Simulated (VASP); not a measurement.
# MnRh (Pm-3m) in VASP: settings compared

Aim: see how the results for MnRh move with the level of theory and the settings. Levels: PBE, PBEsol. Tasks: single point, relaxation of cell and atoms.

Everything below comes from runs of VASP 6.6.1. Logs are shortened: lines on timing, memory, paths and dates and some standing lists are left out, and cuts for length are marked.

## Step 1: The crystal as given

The structure is cubic, space group Pm-3m (No. 221). The conventional cell has a = 3.044 Å, b = 3.044 Å, c = 3.044 Å, α = 90.00°, β = 90.00°, γ = 90.00°. Rh (site symmetry m-3m) is surrounded by 8 Mn at 2.64 Å. Mn (site symmetry m-3m) has 8 Rh at 2.64 Å as nearest neighbours.

## Step 2: Single point, PBE, collinear spin, ferromagnetic start

The input, INCAR:

```
ADDGRID  = False        
ALGO     = Normal         # electronic algorithm
EDIFF    = 1E-6           # SCF threshold, eV
ENCUT    = 450            # plane-wave cutoff, eV
GGA      = PE             # functional
ISIF     = 2              # what is computed and relaxed
ISMEAR   = -1             # smearing method
ISPIN    = 2              # spin polarisation
LASPH    = True           # aspherical terms in the spheres
LCHARG   = False          # write CHGCAR
LMAXMIX  = 4              # l up to which the mixer works
LORBIT   = 11             # projections on sites
LREAL    = False          # projectors in reciprocal space
LWAVE    = False          # write WAVECAR
MAGMOM   = 0.6 4          # initial moments
NELM     = 100            # most SCF steps
PREC     = Accurate       # precision mode
SIGMA    = 0.15           # smearing width, eV
```

The input, KPOINTS:

```
k-points
0
Gamma
  16 16 16
```

The input, POSCAR:

```
MnRh
1.0
    3.0440000000      0.0000000000      0.0000000000
    0.0000000000      3.0440000000      0.0000000000
    0.0000000000      0.0000000000      3.0440000000
Rh Mn
1 1
Direct
    0.5066550000      0.5293760000      0.4957500000
    0.0262590000      0.0024920000      0.0073970000
```

Potentials or basis: VASP PAW PBE potentials, release 64 (Rh, Mn).

The run is started by

```
> cat potpaw_PBE.64/Rh/POTCAR potpaw_PBE.64/Mn/POTCAR > POTCAR
> mpirun -np 1 vasp_std > vasp.out
```

OUTCAR:

```text
EDIFF = 1E-6
   ENCUT = 450
   GGA = PE
   ISIF = 2
   ISMEAR = -1
   ISPIN = 2
   LASPH = True
   LORBIT = 11
   LREAL = False
   NELM = 100
   PREC = Accurate

 Found   2052 irreducible k-points:

 Following reciprocal coordinates:
            Coordinates               Weight
  0.000000  0.000000  0.000000      1.000000
  0.062500  0.000000  0.000000      2.000000
  0.000000  0.062500  0.000000      2.000000
  0.000000  0.000000  0.062500      2.000000
  0.125000  0.000000  0.000000      2.000000
  0.000000  0.125000  0.000000      2.000000
   k-points           NKPTS =   2052   k-points in BZ     NKDIM =   2052   number of bands    NBANDS=     14
   number of dos      NEDOS =    301   number of ions     NIONS =      2
   total plane-waves  NPLWV =  13824
   dimension x,y,z NGX =    24 NGY =   24 NGZ =   24
   dimension x,y,z NGXF=    48 NGYF=   48 NGZF=   48
   ions per type =               1   1
   NGX,Y,Z   is equivalent  to a cutoff of  13.11, 13.11, 13.11 a.u.
   NGXF,Y,Z  is equivalent  to a cutoff of  26.21, 26.21, 26.21 a.u.
 SYSTEM =  unknown system
   PREC   = accura    normal or accurate (medium, high low for compatibility)
   ISTART =      0    job   : 0-new  1-cont  2-samecut
   ICHARG =      2    charge: 1-file 2-atom 10-const
   ISPIN  =      2    spin polarized calculation?
   LNONCOLLINEAR =      F non collinear calculations
   LSORBIT =      F    spin-orbit coupling
   LASPH  =      T    aspherical Exc in radial PAW
   ENCUT  =  450.0 eV  33.07 Ry    5.75 a.u.   5.27  5.27  5.27*2*pi/ulx,y,z
   NELM   =    100;   NELMIN=  2; NELMDL= -5     # of ELM steps
   EDIFF  = 0.1E-05   stopping-criterion for ELM
   LREAL  =      F    real-space projection
   EDIFFG = 0.1E-04   stopping-criterion for IOM
   NSW    =      0    number of steps for IOM
   IBRION =     -1    ionic relax: 0-MD 1-quasi-New 2-CG
   NFREE  =      0    steps in history (QN), initial steepest desc. (CG)
   ISIF   =      2    stress and relaxation
   ISYM   =      2    0-nonsym 1-usesym 2-fastsym
   POTIM  = 0.5000    time-step for ionic-motion
   TEBEG  =    0.0;   TEEND  =   0.0 temperature during run
   PSTRESS=    0.0 pullay stress
   NELECT =      16.0000    total number of electrons
   NUPDOWN=      -1.0000    fix difference up-down
   EMIN   =  10.00;   EMAX   =-10.00  energy-range for DOS
   EFERMI =   0.00;   METHOD = LEGACY
   ISMEAR =    -1;   SIGMA  =   0.15  broadening in eV -4-tet -1-fermi 0-gaus
   EFERMI_NEDOS =   21; number of points for ismear=-14 and -15
   IALGO  =     38    algorithm
   IMIX   =      4    mixing-type and parameters
     AMIX     =   0.40;   BMIX     =  1.00
     AMIX_MAG =   1.60;   BMIX_MAG =  1.00
  volume/ion in A,a.u.               =      14.10        95.17
  Fermi-wavevector in a.u.,A,eV,Ry     =   1.355200  2.560957 24.988025  1.836568
  Thomas-Fermi vector in A             =   2.482308
   LORBIT       =     11    0 simple, 1 ext, 2 COOP (PROOUT), +10 PAW based schemes
   GGA     = PE    functional components
   LHFCALC =     F    Hartree Fock is set to
   AEXX    =    0.0000 exact exchange contribution
[... 34 lines left out ...]
      3       2.8784      1.00000
      4       5.4031      1.00000
      5       5.4653      1.00000
      6       5.4694      1.00000
      7       6.9311      0.99960
      8       6.9619      0.99951
      9       8.2978      0.21720
     10       8.3004      0.21428
     11       8.3697      0.14661
     12      16.7054      0.00000
     13      16.7242      0.00000
     14      16.7496      0.00000
[... 71 lines left out ...]
      1       0.5963      1.00000
      2       2.9914      1.00000
      3       3.0517      1.00000
      4       5.4258      1.00000
      5       5.4670      1.00000
      6       5.5352      1.00000
      7       6.7811      0.99985
      8       6.9997      0.99937
      9       7.9836      0.69262
     10       7.9917      0.68104
     11       8.2339      0.29812
     12      15.3030      0.00000
     13      17.3687      0.00000
     14      17.3840      0.00000

 [... further k-points ...]

 Fermi energy:         8.1054828549

 spin component 2

 k-point     1 :       0.0000    0.0000    0.0000
  band No.  band energies     occupation
      1       0.7116      1.00000
      2       3.8948      1.00000
      3       3.9119      1.00000
      4       6.6102      0.99995
      5       6.6753      0.99993
      6       6.6777      0.99993
      7       9.6841      0.00003
      8       9.7221      0.00002
      9      10.6147      0.00000
     10      10.6183      0.00000
     11      10.6648      0.00000
     12      17.2204      0.00000
     13      17.2445      0.00000
     14      17.2787      0.00000
[... 71 lines left out ...]
      1       1.0108      1.00000
      2       4.0191      1.00000
      3       4.0860      1.00000
      4       6.5697      0.99996
      5       6.6030      0.99996
      6       6.7240      0.99990
      7       9.5133      0.00008
      8       9.7488      0.00002
      9      10.2958      0.00000
     10      10.3067      0.00000
     11      10.5412      0.00000
     12      15.9839      0.00000
     13      17.9564      0.00000
     14      17.9732      0.00000

 [... further k-points ...]

------------------------ aborting loop because EDIFF is reached ----------------------------------------

  FORCE on cell =-STRESS in cart. coord.  units (eV):
  Direction    XX          YY          ZZ          XY          YZ          ZX
  --------------------------------------------------------------------------------------
  -------------------------------------------------------------------------------------
  Total       -0.2452397     -0.2741025     -0.2240065     -0.0759104     -0.0455072      0.0336137
  in kB      -13.9305218    -15.5700378    -12.7243997     -4.3119918     -2.5849795      1.9093845
  external PRESSURE =     -14.0749864 kB  Pullay stress =       0.0000000 kB

 VOLUME and BASIS-vectors are now :
 -----------------------------------------------------------------------------
  energy-cutoff  :      450.00
  volume of cell :       28.21
      direct lattice vectors                 reciprocal lattice vectors
     3.044000000  0.000000000  0.000000000     0.328515112  0.000000000  0.000000000
     0.000000000  3.044000000  0.000000000     0.000000000  0.328515112  0.000000000
     0.000000000  0.000000000  3.044000000     0.000000000  0.000000000  0.328515112

 POSITION                                       TOTAL-FORCE (eV/Angst)
 -----------------------------------------------------------------------------------
      1.54226      1.61142      1.50906         0.356159     -0.484406      0.212812
      0.07993      0.00759      0.02252        -0.356159      0.484406     -0.212812
 -----------------------------------------------------------------------------------
    total drift:                                0.000111     -0.000321      0.000057

  FREE ENERGIE OF THE ION-ELECTRON SYSTEM (eV)
  ---------------------------------------------------
  free  energy   TOTEN  =       -16.6060572664 eV

  energy  without entropy=      -16.4842543213  energy(sigma->0) =      -16.54515579

 total charge

# of ion       s       p       d       tot
------------------------------------------
    1        0.479   0.501   7.443   8.423
    2        0.351   0.336   4.922   5.609
--------------------------------------------------
tot          0.830   0.837  12.365  14.032

 magnetization (x)

# of ion       s       p       d       tot
------------------------------------------
    1       -0.023  -0.018   0.518   0.477
    2        0.022   0.013   3.449   3.485
--------------------------------------------------
tot         -0.000  -0.005   3.967   3.962
```

Wall time 10 min (1 thread of Intel Xeon Platinum 8488C (Sapphire Rapids), shared host); peak memory 1.1 GiB.

These settings aren't checked as converged: the numbers below hold their error.

Results:

* Free energy: -16.6061 eV
* Pressure: -1.4 GPa
* Largest force: 0.638 eV/Å
* Band gap on the k mesh: none (metal or under the smearing width)
* Net moment: 4.09 μB per cell
* Site moments: Rh +0.48; Mn +3.48 μB
* Valence electrons inside the program's atomic spheres: Rh 8.42; Mn 5.61

## Step 3: Single point, PBE, collinear spin, ferromagnetic start

INCAR: that of step 2 with these lines changed.

```diff
@@ -3,6 +3,6 @@
 EDIFF    = 1E-6           # SCF threshold, eV
-ENCUT    = 450            # plane-wave cutoff, eV
+ENCUT    = 550            # plane-wave cutoff, eV
 GGA      = PE             # functional
 ISIF     = 2              # what is computed and relaxed
-ISMEAR   = -1             # smearing method
+ISMEAR   = 0              # smearing method
 ISPIN    = 2              # spin polarisation
```

KPOINTS is that of step 2.

The input, POSCAR:

```
MnRh
1.0
    3.0440000000      0.0000000000      0.0000000000
    0.0000000000      3.0440000000      0.0000000000
    0.0000000000      0.0000000000      3.0440000000
Rh Mn
1 1
Direct
    0.5000000000      0.5000000000      0.5000000000
    0.0000000000      0.0000000000      0.0000000000
```

Potentials or basis: VASP PAW PBE potentials, release 64 (Rh, Mn).

The run is started by

```
> cat potpaw_PBE.64/Rh/POTCAR potpaw_PBE.64/Mn/POTCAR > POTCAR
> mpirun -np 1 vasp_std > vasp.out
```

OUTCAR:

```text
EDIFF = 1E-6
   ENCUT = 550
   GGA = PE
   ISIF = 2
   ISMEAR = 0
   ISPIN = 2
   LASPH = True
   LORBIT = 11
   LREAL = False
   NELM = 100
   PREC = Accurate

 Found    165 irreducible k-points:

 Following reciprocal coordinates:
            Coordinates               Weight
  0.000000  0.000000  0.000000      1.000000
  0.062500  0.000000  0.000000      6.000000
  0.125000  0.000000  0.000000      6.000000
  0.187500  0.000000  0.000000      6.000000
  0.250000  0.000000  0.000000      6.000000
  0.312500  0.000000  0.000000      6.000000
   k-points           NKPTS =    165   k-points in BZ     NKDIM =    165   number of bands    NBANDS=     14
   number of dos      NEDOS =    301   number of ions     NIONS =      2
   total plane-waves  NPLWV =  13824
   dimension x,y,z NGX =    24 NGY =   24 NGZ =   24
   dimension x,y,z NGXF=    48 NGYF=   48 NGZF=   48
   ions per type =               1   1
   NGX,Y,Z   is equivalent  to a cutoff of  13.11, 13.11, 13.11 a.u.
   NGXF,Y,Z  is equivalent  to a cutoff of  26.21, 26.21, 26.21 a.u.
 SYSTEM =  unknown system
   PREC   = accura    normal or accurate (medium, high low for compatibility)
   ISTART =      0    job   : 0-new  1-cont  2-samecut
[... 265 lines left out ...]
      7       8.7114      0.00000
      8       9.3236      0.00000
      9       9.3237      0.00000
     10       9.9566      0.00000
     11      10.0588      0.00000
     12      12.5124      0.00000
     13      20.8965      0.00000
     14      20.8965      0.00000

 [... further k-points ...]
[... 5 lines left out ...]
  --------------------------------------------------------------------------------------
  -------------------------------------------------------------------------------------
  Total       -0.4417897     -0.4417897     -0.4417897     -0.0000000     -0.0000000     -0.0000000
  in kB      -25.0952917    -25.0952917    -25.0952917     -0.0000000     -0.0000000     -0.0000000
  external PRESSURE =     -25.0952917 kB  Pullay stress =       0.0000000 kB

 VOLUME and BASIS-vectors are now :
 -----------------------------------------------------------------------------
  energy-cutoff  :      550.00
  volume of cell :       28.21
      direct lattice vectors                 reciprocal lattice vectors
     3.044000000  0.000000000  0.000000000     0.328515112  0.000000000  0.000000000
     0.000000000  3.044000000  0.000000000     0.000000000  0.328515112  0.000000000
     0.000000000  0.000000000  3.044000000     0.000000000  0.000000000  0.328515112

 POSITION                                       TOTAL-FORCE (eV/Angst)
 -----------------------------------------------------------------------------------
      1.52200      1.52200      1.52200         0.000000      0.000000      0.000000
      0.00000      0.00000      0.00000         0.000000      0.000000      0.000000
 -----------------------------------------------------------------------------------
    total drift:                                0.000000     -0.000000     -0.000000

  FREE ENERGIE OF THE ION-ELECTRON SYSTEM (eV)
  ---------------------------------------------------
  free  energy   TOTEN  =       -16.5889863161 eV

  energy  without entropy=      -16.5707629401  energy(sigma->0) =      -16.57987463

 total charge

# of ion       s       p       d       tot
------------------------------------------
    1        0.478   0.501   7.440   8.418
    2        0.349   0.335   4.917   5.601
--------------------------------------------------
tot          0.827   0.835  12.356  14.019

 magnetization (x)

# of ion       s       p       d       tot
------------------------------------------
    1       -0.023  -0.021   0.535   0.490
    2        0.022   0.012   3.450   3.484
--------------------------------------------------
tot         -0.001  -0.009   3.985   3.975
```

Run time: 64 s. Hardware: 1 thread of Intel Xeon Platinum 8488C (Sapphire Rapids), shared host; peak memory 0.24 GiB.

The run converged, but some of its settings lie outside the range that counts as converged, so its numbers aren't taken as properties of the crystal.

Results:

```yaml
Free_energy: -16.5890 eV
Pressure: -2.5 GPa
Band_gap_on_the_k_mesh: none (metal or under the smearing width)
Net_moment: 4.10 μB per cell
Site_moments: Rh +0.49; Mn +3.48 μB
Valence_electrons_inside_the_program's_atomic_spheres: Rh 8.42; Mn 5.60
```

## Step 4: Single point, PBE, collinear spin, ferromagnetic start

INCAR is that of step 3.

KPOINTS is that of step 3.

The input, POSCAR:

```
MnRh
1.0
    3.0440000000      0.0000000000      0.0000000000
    0.0000000000      3.0440000000      0.0000000000
    0.0000000000      0.0000000000      3.0440000000
Rh Mn
1 1
Direct
    0.5066550000      0.5293760000      0.4957500000
    0.0262590000      0.0024920000      0.0073970000
```

The run is started by

```
> cat potpaw_PBE.64/Rh/POTCAR potpaw_PBE.64/Mn/POTCAR > POTCAR
> mpirun -np 1 vasp_std > vasp.out
```

It took 12 min on 1 thread of Intel Xeon Platinum 8488C (Sapphire Rapids), shared host; peak memory 1.5 GiB.

The run converged, but some of its settings lie outside the range that counts as converged, so its numbers aren't taken as properties of the crystal.

What came out:

```yaml
Free_energy: -16.5552 eV
Pressure: -1.8 GPa
Largest_force: 0.634 eV/Å
Band_gap_on_the_k_mesh: none (metal or under the smearing width)
Net_moment: 4.10 μB per cell
Site_moments: Rh +0.49; Mn +3.48 μB
Valence_electrons_inside_the_program's_atomic_spheres: Rh 8.42; Mn 5.61
```

## Step 5: Relaxation of cell and atoms, PBEsol, collinear spin, ferromagnetic start

The input, INCAR:

```
SYSTEM = MnRh
PREC = Accurate
ENCUT = 600
EDIFF = 1E-7
ISMEAR = -1
SIGMA = 0.05
LREAL = .FALSE.
LASPH = .TRUE.
NELM = 100
ALGO = Normal
ISIF = 3
LWAVE = .FALSE.
LCHARG = .FALSE.
ISPIN = 2
MAGMOM = 0.6 4
LORBIT = 11
LMAXMIX = 4
GGA = PS
IBRION = 2
NSW = 40
EDIFFG = -0.02
```

The input, KPOINTS:

```
regular mesh
0
G
  8 8 8
  0 0 0
```

The input, POSCAR:

```
MnRh
1.0
    3.0440000000      0.0000000000      0.0000000000
    0.0000000000      3.0440000000      0.0000000000
    0.0000000000      0.0000000000      3.0440000000
Rh Mn
1 1
Direct
    0.5000000000      0.5000000000      0.5000000000
    0.0000000000      0.0000000000      0.0000000000
```

Potentials or basis: VASP PAW PBE potentials, release 64 (Rh_pv, Mn_pv).

The run is started by

```
> cat potpaw_PBE.64/Rh_pv/POTCAR potpaw_PBE.64/Mn_pv/POTCAR > POTCAR
> mpirun -np 1 vasp_std > vasp.out
```

Run time: 36 s. Hardware: 1 thread of Intel Xeon 6975P-C (Granite Rapids), shared host; peak memory 0.18 GiB.

It converged, with:

* Free energy: -17.9939 eV
* Relaxed volume: 13.36 Å³/atom
* Relaxed cell: a = 2.990 Å, b = 2.990 Å, c = 2.990 Å, α = 90.00°, β = 90.00°, γ = 90.00°
* Space group after relaxing (to 0.05 Å): Pm-3m (No. 221)
* Energy gained by relaxing: 24.6 meV/atom
* Ionic steps: 3
* Pressure after relaxing: -0.1 GPa
* Band gap on the k mesh: none (metal or under the smearing width)
* Net moment: 4.09 μB per cell
* Site moments: Rh +0.60; Mn +3.40 μB
* Valence electrons inside the program's atomic spheres: Rh 13.86; Mn 11.64

The path:
```
step  energy change (eV)  largest force (eV/Å)  pressure (GPa)  volume (Å³)
   1              0.0000                0.0000           -9.94        28.21
   2              0.0517                0.0000           18.02        24.78
   3             -0.0491                0.0000           -0.12        26.73
```

Final structure:
```
Rh Mn
1.0
     2.98986    0.00000    0.00000
     0.00000    2.98986    0.00000
     0.00000    0.00000    2.98986
Rh Mn
1 1
Direct
  0.50000 0.50000 0.50000
  0.00000 0.00000 0.00000
```

Levels at points of the mesh, in eV from the Fermi level:
Spin up:
```csv
k point,band 14,band 15,band 16,band 17,band 18,band 19
"(0.00, 0.00, 0.00)",-1.16,0.29,0.29,0.29,8.73,8.73
"(0.50, 0.00, 0.00)",-2.19,-1.56,-1.18,-0.15,0.99,14.50
"(0.50, 0.50, 0.00)",-0.42,0.38,0.38,0.60,0.60,7.42
"(0.50, 0.50, 0.50)",-1.15,-0.35,-0.35,8.07,8.19,8.19
```
Spin down:
| k point | band 9 | band 10 | band 11 | band 12 | band 13 | band 14 | band 15 | band 16 |
| --- | --- | --- | --- | --- | --- | --- | --- | --- |
| (0.00, 0.00, 0.00) | -4.66 | -1.63 | -1.63 | -1.63 | 1.51 | 1.51 | 2.57 | 2.57 |
| (0.50, 0.00, 0.00) | -3.40 | -2.11 | -2.11 | -0.86 | -0.29 | 0.66 | 0.66 | 1.56 |
| (0.50, 0.50, 0.00) | -3.03 | -3.03 | 0.29 | 0.81 | 0.83 | 0.83 | 1.76 | 2.50 |
| (0.50, 0.50, 0.50) | -4.00 | -1.04 | -1.04 | -1.04 | 0.36 | 0.36 | 2.55 | 2.55 |

Caveat: the PAW data sets were made with another functional, which shifts forces and pressure a little.

(Continued in part 2 of 2.)
